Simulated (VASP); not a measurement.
# SbAs (R-3m) in VASP: further runs

The runs below take SbAs through single point, with PBEsol.

Program: VASP 6.6.1. These are calculated values, not measurements. Logs are shortened: lines on timing, memory, paths and dates and some standing lists are left out, and cuts for length are marked.

## 1. The cell of the first run

The structure is trigonal, space group R-3m (No. 166). The conventional cell has a = 4.025 Å, b = 4.025 Å, c = 11.108 Å, α = 90.00°, β = 90.00°, γ = 120.00°. Sb (site symmetry -3m) has 6 As at 2.97 Å and 6 Sb at 4.03 Å within 4.1 Å. Within 4.1 Å of As (site symmetry -3m) lie 6 Sb at 2.97 Å and 6 As at 4.03 Å.

## 2. Single point, PBEsol (strain +0.000 along x and y, +0.025 along z)

File INCAR:

```
PREC = Accurate ; ENCUT = 520
EDIFF = 1E-7 ; ISMEAR = 0
SIGMA = 0.15 ; LREAL = F
LASPH = T ; NELM = 80
ALGO = Normal ; ISIF = 2
LWAVE = F ; LCHARG = T
GGA = PS ; LELF = T
LVHAR = T ; NBANDS = 12
```

File KPOINTS:

```
Automatic mesh
0
Gamma
  12 12 12
```

File POSCAR:

```
SbAs
1.0
    2.0127488605      1.1620610964      3.7026382500
   -2.0127488605      1.1620610964      3.7026382500
    0.0000000000     -2.3241221929      3.7026382500
Sb As
1 1
Direct
    0.5000000000      0.5000000000      0.5000000000
    0.0000000000      0.0000000000      0.0000000000
```

Potentials or basis: VASP PAW PBE potentials, release 64 (Sb, As).

On the command line:

```
> cat potpaw_PBE.64/Sb/POTCAR potpaw_PBE.64/As/POTCAR > POTCAR
> mpirun -np 1 vasp_std > vasp.out
```

OUTCAR:

```text
PREC = Accurate
   ENCUT = 520
   EDIFF = 1E-7
   ISMEAR = 0
   LREAL = F
   LASPH = T
   NELM = 80
   ISIF = 2
   GGA = PS

 ion  position               nearest neighbor table
   1  0.500  0.500  0.500-   2 2.97   2 2.97   2 2.97   2 2.97   2 2.97   2 2.97
   2  0.000  0.000  0.000-   1 2.97   1 2.97   1 2.97   1 2.97   1 2.97   1 2.97

  LATTYP: Found a trigonal (rhomboedric) cell.
 ALAT       =     4.3716214358
 COS(alpha) =     0.5760407835

  Lattice vectors:

 A1 = (   2.0127488605,   1.1620610964,   3.7026382500)
 A2 = (  -2.0127488605,   1.1620610964,   3.7026382500)
 A3 = (   0.0000000000,  -2.3241221929,   3.7026382500)

Analysis of symmetry for initial positions (statically):
=====================================================================
 Subroutine PRICEL returns:
 Original cell was already a primitive cell.

 Routine SETGRP: Setting up the symmetry group for a
 trigonal (rhombohedral) supercell.

 Subroutine GETGRP returns: Found 12 space group operations
 (whereof 12 operations were pure point group operations)
 out of a pool of 12 trial point group operations.

The static configuration has the point symmetry D_3d.

Analysis of symmetry for dynamics (positions and initial velocities):
=====================================================================
 Subroutine PRICEL returns:
 Original cell was already a primitive cell.

 Routine SETGRP: Setting up the symmetry group for a
 trigonal (rhombohedral) supercell.

 Subroutine GETGRP returns: Found 12 space group operations
 (whereof 12 operations were pure point group operations)
 out of a pool of 12 trial point group operations.

The dynamic configuration has the point symmetry D_3d.

 Subroutine INISYM returns: Found 12 space group operations
 (whereof 12 operations are pure point group operations),
 and found     1 'primitive' translations

----------------------------------------------------------------------------------------

                                     Primitive cell

  volume of cell :      51.9614

  direct lattice vectors                    reciprocal lattice vectors
     2.012748860  1.162061096  3.702638250     0.248416486  0.143423325  0.090025898
    -2.012748860  1.162061096  3.702638250    -0.248416486  0.143423325  0.090025898
     0.000000000 -2.324122193  3.702638250     0.000000000 -0.286846651  0.090025898

  length of vectors
     4.371621436  4.371621436  4.371621436     0.300642085  0.300642085  0.300642085

  position of ions in fractional coordinates (direct lattice)
     0.500000000  0.500000000  0.500000000
     0.000000000  0.000000000  0.000000000

  ion indices of the primitive-cell ions
   primitive index   ion index
                 1           1
                 2           2

----------------------------------------------------------------------------------------

 KPOINTS: Automatic mesh

Automatic generation of k-mesh.
 Grid dimensions read from file:
 generate k-points for:   12   12   12

 Generating k-lattice:

  Cartesian coordinates                     Fractional coordinates (reciprocal lattice)
     0.020701374  0.011951944  0.007502158     0.083333333  0.000000000  0.000000000
    -0.020701374  0.011951944  0.007502158     0.000000000  0.083333333  0.000000000
     0.000000000 -0.023903888  0.007502158     0.000000000  0.000000000  0.083333333

  Length of vectors
     0.025053507  0.025053507  0.025053507

  Shift w.r.t. Gamma in fractional coordinates (k-lattice)
     0.000000000  0.000000000  0.000000000

 Subroutine IBZKPT returns following result:
 ===========================================

 Found    189 irreducible k-points:

 Following reciprocal coordinates:
            Coordinates               Weight
  0.000000  0.000000  0.000000      1.000000
  0.083333 -0.000000  0.000000      6.000000
  0.166667  0.000000 -0.000000      6.000000
  0.250000 -0.000000 -0.000000      6.000000
  0.333333 -0.000000 -0.000000      6.000000
  0.416667  0.000000  0.000000      6.000000
[... 16 lines left out ...]
  0.500000  0.166667  0.000000     12.000000
 -0.416667  0.166667 -0.000000     12.000000
 [... further k-points ...]
   k-points           NKPTS =    189   k-points in BZ     NKDIM =    189   number of bands    NBANDS=     12
   number of dos      NEDOS =    301   number of ions     NIONS =      2
   total plane-waves  NPLWV =  46656
   dimension x,y,z NGX =    36 NGY =   36 NGZ =   36
   dimension x,y,z NGXF=    72 NGYF=   72 NGZF=   72
   ions per type =               1   1
   NGX,Y,Z   is equivalent  to a cutoff of  13.69, 13.69, 13.69 a.u.
   NGXF,Y,Z  is equivalent  to a cutoff of  27.38, 27.38, 27.38 a.u.
 SYSTEM =  unknown system
   PREC   = accura    normal or accurate (medium, high low for compatibility)
   ISTART =      0    job   : 0-new  1-cont  2-samecut
   ICHARG =      2    charge: 1-file 2-atom 10-const
   ISPIN  =      1    spin polarized calculation?
   LNONCOLLINEAR =      F non collinear calculations
   LSORBIT =      F    spin-orbit coupling
   LASPH  =      T    aspherical Exc in radial PAW
   ENCUT  =  520.0 eV  38.22 Ry    6.18 a.u.   8.13  8.13  8.13*2*pi/ulx,y,z
   NELM   =     80;   NELMIN=  2; NELMDL= -5     # of ELM steps
   EDIFF  = 0.1E-06   stopping-criterion for ELM
   LREAL  =      F    real-space projection
   EDIFFG = 0.1E-05   stopping-criterion for IOM
   NSW    =      0    number of steps for IOM
   IBRION =     -1    ionic relax: 0-MD 1-quasi-New 2-CG
   NFREE  =      0    steps in history (QN), initial steepest desc. (CG)
   ISIF   =      2    stress and relaxation
   ISYM   =      2    0-nonsym 1-usesym 2-fastsym
   POTIM  = 0.5000    time-step for ionic-motion
   TEBEG  =    0.0;   TEEND  =   0.0 temperature during run
   PSTRESS=    0.0 pullay stress
   NELECT =      10.0000    total number of electrons
   NUPDOWN=      -1.0000    fix difference up-down
   EMIN   =  10.00;   EMAX   =-10.00  energy-range for DOS
   EFERMI =   0.00;   METHOD = LEGACY
   ISMEAR =     0;   SIGMA  =   0.15  broadening in eV -4-tet -1-fermi 0-gaus
   EFERMI_NEDOS =   21; number of points for ismear=-14 and -15
   IALGO  =     38    algorithm
   IMIX   =      4    mixing-type and parameters
     AMIX     =   0.40;   BMIX     =  1.00
     AMIX_MAG =   1.60;   BMIX_MAG =  1.00
  volume/ion in A,a.u.               =      25.98       175.33
  Fermi-wavevector in a.u.,A,eV,Ry     =   0.945180  1.786131 12.154969  0.893365
  Thomas-Fermi vector in A             =   2.073056
   LORBIT       =      0    0 simple, 1 ext, 2 COOP (PROOUT), +10 PAW based schemes
   GGA     = PS    functional components
   LHFCALC =     F    Hartree Fock is set to
   AEXX    =    0.0000 exact exchange contribution
   IVDW    =     0    specifies the selected vdW correction
   LEPSILON=     F    determine dielectric tensor
   LRPA    =     F    only Hartree local field effects (RPA)
 non-spin polarized calculation
 Gauss-broadening in eV      SIGMA  =   0.15
  energy-cutoff  :      520.00
  volume of cell :       51.96
 maximum number of plane-waves:      1427
 NGX is ok and might be reduce to    36
   NGX = 17   NGY = 17   NGZ = 17

 number of electron      10.0000000 magnetization

 Free energy of the ion-electron system (eV)
  ---------------------------------------------------
  ext. energy  EPLUGINS =         0.00000000
  ---------------------------------------------------
  free energy    TOTEN  =        -9.49355850 eV

  energy without entropy =       -9.48381619  energy(sigma->0) =       -9.48868734

 E-fermi :   5.9283     XC(G=0):  -9.9049

 val. band max:        5.9267673124   @ k =  -0.4167   0.4167   0.3333
 cond. band min:       5.9687445194   @ k =   0.1667   0.1667  -0.0000
 fundamental gap:      0.0419772070
 Fermi energy:         5.9283346915

 k-point     1 :       0.0000    0.0000    0.0000
  band No.  band energies     occupation
      1      -7.2124      2.00000
      2       0.5786      2.00000
      3       3.3843      2.00000
      4       4.8522      2.00000
      5       4.8522      2.00000
      6       9.4093      0.00000
      7       9.4093      0.00000
      8       9.9475      0.00000
      9      10.5975      0.00000
     10      11.9436      0.00000
     11      11.9436      0.00000
     12      13.7030      0.00000

 k-point     2 :       0.0833   -0.0000    0.0000
  band No.  band energies     occupation
      1      -7.1304      2.00000
      2       0.3197      2.00000
      3       3.4726      2.00000
      4       4.8444      2.00000
      5       4.8467      2.00000
      6       9.0221      0.00000
      7       9.0575      0.00000
      8       9.5310      0.00000
      9      10.8430      0.00000
     10      11.6794      0.00000
     11      12.1378      0.00000
     12      14.1866      0.00000

 k-point     3 :       0.1667    0.0000   -0.0000
  band No.  band energies     occupation
      1      -6.8860      2.00000
      2      -0.3493      2.00000
      3       3.6476      2.00000
      4       4.8358      2.00000
      5       4.8819      2.00000
      6       8.1590      0.00000
      7       8.3050      0.00000
      8       8.7303      0.00000
      9      11.2899      0.00000
     10      11.6608      0.00000
     11      12.6868      0.00000
     12      15.3480      0.00000

 k-point     4 :       0.2500   -0.0000   -0.0000
  band No.  band energies     occupation
      1      -6.4850      2.00000
      2      -1.2468      2.00000
      3       3.8226      2.00000
      4       4.8612      2.00000
      5       5.0129      2.00000
      6       7.2098      0.00000
      7       7.4941      0.00000
      8       7.9150      0.00000
      9      11.4745      0.00000
     10      12.6062      0.00000
     11      13.5448      0.00000
     12      16.8369      0.00000

 k-point     5 :       0.3333   -0.0000   -0.0000
  band No.  band energies     occupation
      1      -5.9422      2.00000
      2      -2.2274      2.00000
      3       4.0333      2.00000
      4       4.9546      2.00000
      5       5.2008      2.00000
      6       6.3623      0.00004
      7       6.7654      0.00000
      8       7.1948      0.00000
      9      12.0097      0.00000
     10      13.8556      0.00000
     11      14.6682      0.00000
     12      16.9978      0.00000
[... 228 lines left out ...]
      1      -6.0924      2.00000
      2      -1.6529      2.00000
      3       2.9469      2.00000
      4       3.8094      2.00000
      5       4.2674      2.00000
      6       7.6399      0.00000
      7       8.6907      0.00000
      8       9.4090      0.00000
      9      10.6787      0.00000
     10      13.6402      0.00000
     11      15.3286      0.00000
     12      15.9644      0.00000

 k-point    22 :       0.4167    0.1667   -0.0000
  band No.  band energies     occupation
      1      -5.5412      2.00000
      2      -2.4548      2.00000
      3       3.0005      2.00000
      4       3.4365      2.00000
      5       3.9493      2.00000
      6       7.6663      0.00000
      7       8.3948      0.00000
      8       8.8405      0.00000
      9      11.6413      0.00000
     10      14.3325      0.00000
     11      15.6845      0.00000
     12      16.7448      0.00000

 k-point    23 :       0.5000    0.1667    0.0000
  band No.  band energies     occupation
      1      -4.9465      2.00000
      2      -3.2161      2.00000
      3       2.9157      2.00000
      4       3.3086      2.00000
      5       4.0449      2.00000
      6       7.0479      0.00000
      7       8.0114      0.00000
      8       9.0068      0.00000
      9      12.9314      0.00000
     10      14.3600      0.00000
     11      15.2963      0.00000
     12      16.9403      0.00000

 k-point    24 :      -0.4167    0.1667   -0.0000
  band No.  band energies     occupation
      1      -4.7511      2.00000
      2      -3.4448      2.00000
      3       2.6337      2.00000
      4       3.7385      2.00000
      5       4.3268      2.00000
      6       6.4667      0.00000
      7       7.3853      0.00000
      8       9.4680      0.00000
      9      13.1009      0.00000
     10      14.4798      0.00000
     11      15.3933      0.00000
     12      16.5176      0.00000

 [... further k-points ...]
[... 5 lines left out ...]
  --------------------------------------------------------------------------------------
  -------------------------------------------------------------------------------------
  Total       -1.2510859     -1.2510859     -2.8214463     -0.0000000      0.0000000      0.0000000
  in kB      -38.5759494    -38.5759494    -86.9964020     -0.0000000      0.0000000      0.0000000
  external PRESSURE =     -54.7161002 kB  Pullay stress =       0.0000000 kB

 VOLUME and BASIS-vectors are now :
 -----------------------------------------------------------------------------
  energy-cutoff  :      520.00
  volume of cell :       51.96
      direct lattice vectors                 reciprocal lattice vectors
     2.012748860  1.162061096  3.702638250     0.248416486  0.143423325  0.090025898
    -2.012748860  1.162061096  3.702638250    -0.248416486  0.143423325  0.090025898
     0.000000000 -2.324122193  3.702638250     0.000000000 -0.286846651  0.090025898

 POSITION                                       TOTAL-FORCE (eV/Angst)
 -----------------------------------------------------------------------------------
      0.00000     -0.00000      5.55396         0.000000     -0.000000     -0.000000
      0.00000      0.00000      0.00000         0.000000      0.000000      0.000000
 -----------------------------------------------------------------------------------
    total drift:                                0.000000      0.000000      0.000000

  FREE ENERGIE OF THE ION-ELECTRON SYSTEM (eV)
  ---------------------------------------------------
  free  energy   TOTEN  =        -9.4935585008 eV

  energy  without entropy=       -9.4838161870  energy(sigma->0) =       -9.48868734
```

It took 2.6 min on 1 thread of Intel Xeon 8259CL, shared host; peak memory 0.3 GiB.

What came out:

```
Free energy            : -9.4936 eV
Pressure               : -5.5 GPa
Band gap on the k mesh : zero (bands 5 and 6 overlap by 1.39 eV)
```

Caveat: the cell differs from its parent crystal (strain +0.000 along x and y, +0.025 along z); the cell stands under tension; the PAW data sets were made with another functional, which shifts forces and pressure a little; spin-orbit coupling is left out, which moves the levels of the heavy elements.

## 3. Single point, PBEsol (strain +0.000 along x and y, +0.050 along z)

File INCAR:

```
  PREC = Accurate
  ENCUT = 520
  EDIFF = 1E-7
  ISMEAR = 0
  SIGMA = 0.15
  LREAL = False
  LASPH = True
  NELM = 60
  ALGO = Normal
  ISIF = 2
  LWAVE = False
  LCHARG = True
  GGA = PS
  LELF = True
  LVHAR = True
  NBANDS = 12
```

KPOINTS is that of step 2.

File POSCAR:

```
SbAs
1.0
    2.0127488605      1.1620610964      3.7929465000
   -2.0127488605      1.1620610964      3.7929465000
    0.0000000000     -2.3241221929      3.7929465000
Sb As
1 1
Direct
    0.5000000000      0.5000000000      0.5000000000
    0.0000000000      0.0000000000      0.0000000000
```

Potentials or basis: VASP PAW PBE potentials, release 64 (Sb, As).

On the command line:

```
> cat potpaw_PBE.64/Sb/POTCAR potpaw_PBE.64/As/POTCAR > POTCAR
> mpirun -np 1 vasp_std > vasp.out
```

OUTCAR:

```text
PREC = Accurate
   ENCUT = 520
   EDIFF = 1E-7
   ISMEAR = 0
   LREAL = False
   LASPH = True
   NELM = 60
   ISIF = 2
   GGA = PS

 ion  position               nearest neighbor table
   1  0.500  0.500  0.500-   2 3.00   2 3.00   2 3.00   2 3.00   2 3.00   2 3.00
   2  0.000  0.000  0.000-   1 3.00   1 3.00   1 3.00   1 3.00   1 3.00   1 3.00

  LATTYP: Found a trigonal (rhomboedric) cell.
 ALAT       =     4.4483690403
 COS(alpha) =     0.5905437020

  Lattice vectors:

 A1 = (   2.0127488605,   1.1620610964,   3.7929465000)
[... 539 lines left out ...]
      8       9.0894      0.00000
      9      12.6862      0.00000
     10      14.3068      0.00000
     11      15.2614      0.00000
     12      15.9485      0.00000

 [... further k-points ...]
[... 5 lines left out ...]
  --------------------------------------------------------------------------------------
  -------------------------------------------------------------------------------------
  Total       -1.5623579     -1.5623579     -3.5629956     -0.0000000      0.0000000      0.0000000
  in kB      -47.0267080    -47.0267080   -107.2455666     -0.0000000      0.0000000      0.0000000
  external PRESSURE =     -67.0996609 kB  Pullay stress =       0.0000000 kB

 VOLUME and BASIS-vectors are now :
 -----------------------------------------------------------------------------
  energy-cutoff  :      520.00
  volume of cell :       53.23
      direct lattice vectors                 reciprocal lattice vectors
     2.012748860  1.162061096  3.792946500     0.248416486  0.143423325  0.087882424
    -2.012748860  1.162061096  3.792946500    -0.248416486  0.143423325  0.087882424
     0.000000000 -2.324122193  3.792946500     0.000000000 -0.286846651  0.087882424

 POSITION                                       TOTAL-FORCE (eV/Angst)
 -----------------------------------------------------------------------------------
      0.00000     -0.00000      5.68942        -0.000000     -0.000000     -0.000000
      0.00000      0.00000      0.00000         0.000000      0.000000      0.000000
 -----------------------------------------------------------------------------------
    total drift:                                0.000000      0.000000      0.000000

  FREE ENERGIE OF THE ION-ELECTRON SYSTEM (eV)
  ---------------------------------------------------
  free  energy   TOTEN  =        -9.4165518578 eV

  energy  without entropy=       -9.4062998393  energy(sigma->0) =       -9.41142585
```

OSZICAR:

```text
N       E                     dE             d eps       ncg     rms          rms(c)
DAV:   1     0.237361989076E+02    0.23736E+02   -0.38963E+03  4536   0.684E+02
DAV:   2    -0.797311213308E+01   -0.31709E+02   -0.30528E+02  6292   0.102E+02
DAV:   3    -0.947742896327E+01   -0.15043E+01   -0.14811E+01  5708   0.214E+01
DAV:   4    -0.948865425277E+01   -0.11225E-01   -0.11223E-01  5132   0.224E+00
DAV:   5    -0.948874619943E+01   -0.91947E-04   -0.91946E-04  5644   0.227E-01    0.248E+00
DAV:   6    -0.941717525691E+01    0.71571E-01   -0.38463E-01  4916   0.178E+00    0.145E+00
DAV:   7    -0.941719084173E+01   -0.15585E-04   -0.17700E-02  5500   0.720E-01    0.640E-01
DAV:   8    -0.941658316119E+01    0.60768E-03   -0.22617E-03  4996   0.217E-01    0.899E-02
DAV:   9    -0.941655103116E+01    0.32130E-04   -0.53845E-04  5300   0.879E-02    0.416E-02
DAV:  10    -0.941655225086E+01   -0.12197E-05   -0.59176E-05  4984   0.398E-02    0.411E-03
DAV:  11    -0.941655226659E+01   -0.15726E-07   -0.24429E-06  5628   0.855E-03    0.350E-03
DAV:  12    -0.941655189918E+01    0.36741E-06   -0.16851E-07  4260   0.246E-03    0.389E-04
DAV:  13    -0.941655185781E+01    0.41364E-07   -0.47889E-08  2860   0.976E-04
   1 F= -.94165519E+01 E0= -.94114258E+01  d E =-.102520E-01
```

stdout:

```text
POSCAR found type information on POSCAR SbAs
 POSCAR found :  2 types and       2 ions
 scaLAPACK will be used
 -----------------------------------------------------------------------------
|                                                                             |
|                                                                             |
|     You enforced a specific xc type in the INCAR file but a different       |
|     I HOPE YOU KNOW WHAT YOU ARE DOING!                                     |
|                                                                             |
 -----------------------------------------------------------------------------

 LDA part: xc-table for (Slater+PW92), standard interpolation
 POSCAR, INCAR and KPOINTS ok, starting setup
 FFT: planning ... GRIDC
 FFT: planning ... GRID_SOFT
 FFT: planning ... GRID
 WAVECAR not read
 entering main loop
```

Run time: 2.4 min. Hardware: 1 thread of Intel Xeon 8259CL, shared host; peak memory 0.3 GiB.

What came out:

```
Free energy            : -9.4166 eV
Pressure               : -6.7 GPa
Band gap on the k mesh : zero (bands 5 and 6 overlap by 1.60 eV)
```

Caveat: the cell differs from its parent crystal (strain +0.000 along x and y, +0.050 along z); the cell stands under tension; the PAW data sets were made with another functional, which shifts forces and pressure a little; spin-orbit coupling is left out, which moves the levels of the heavy elements.
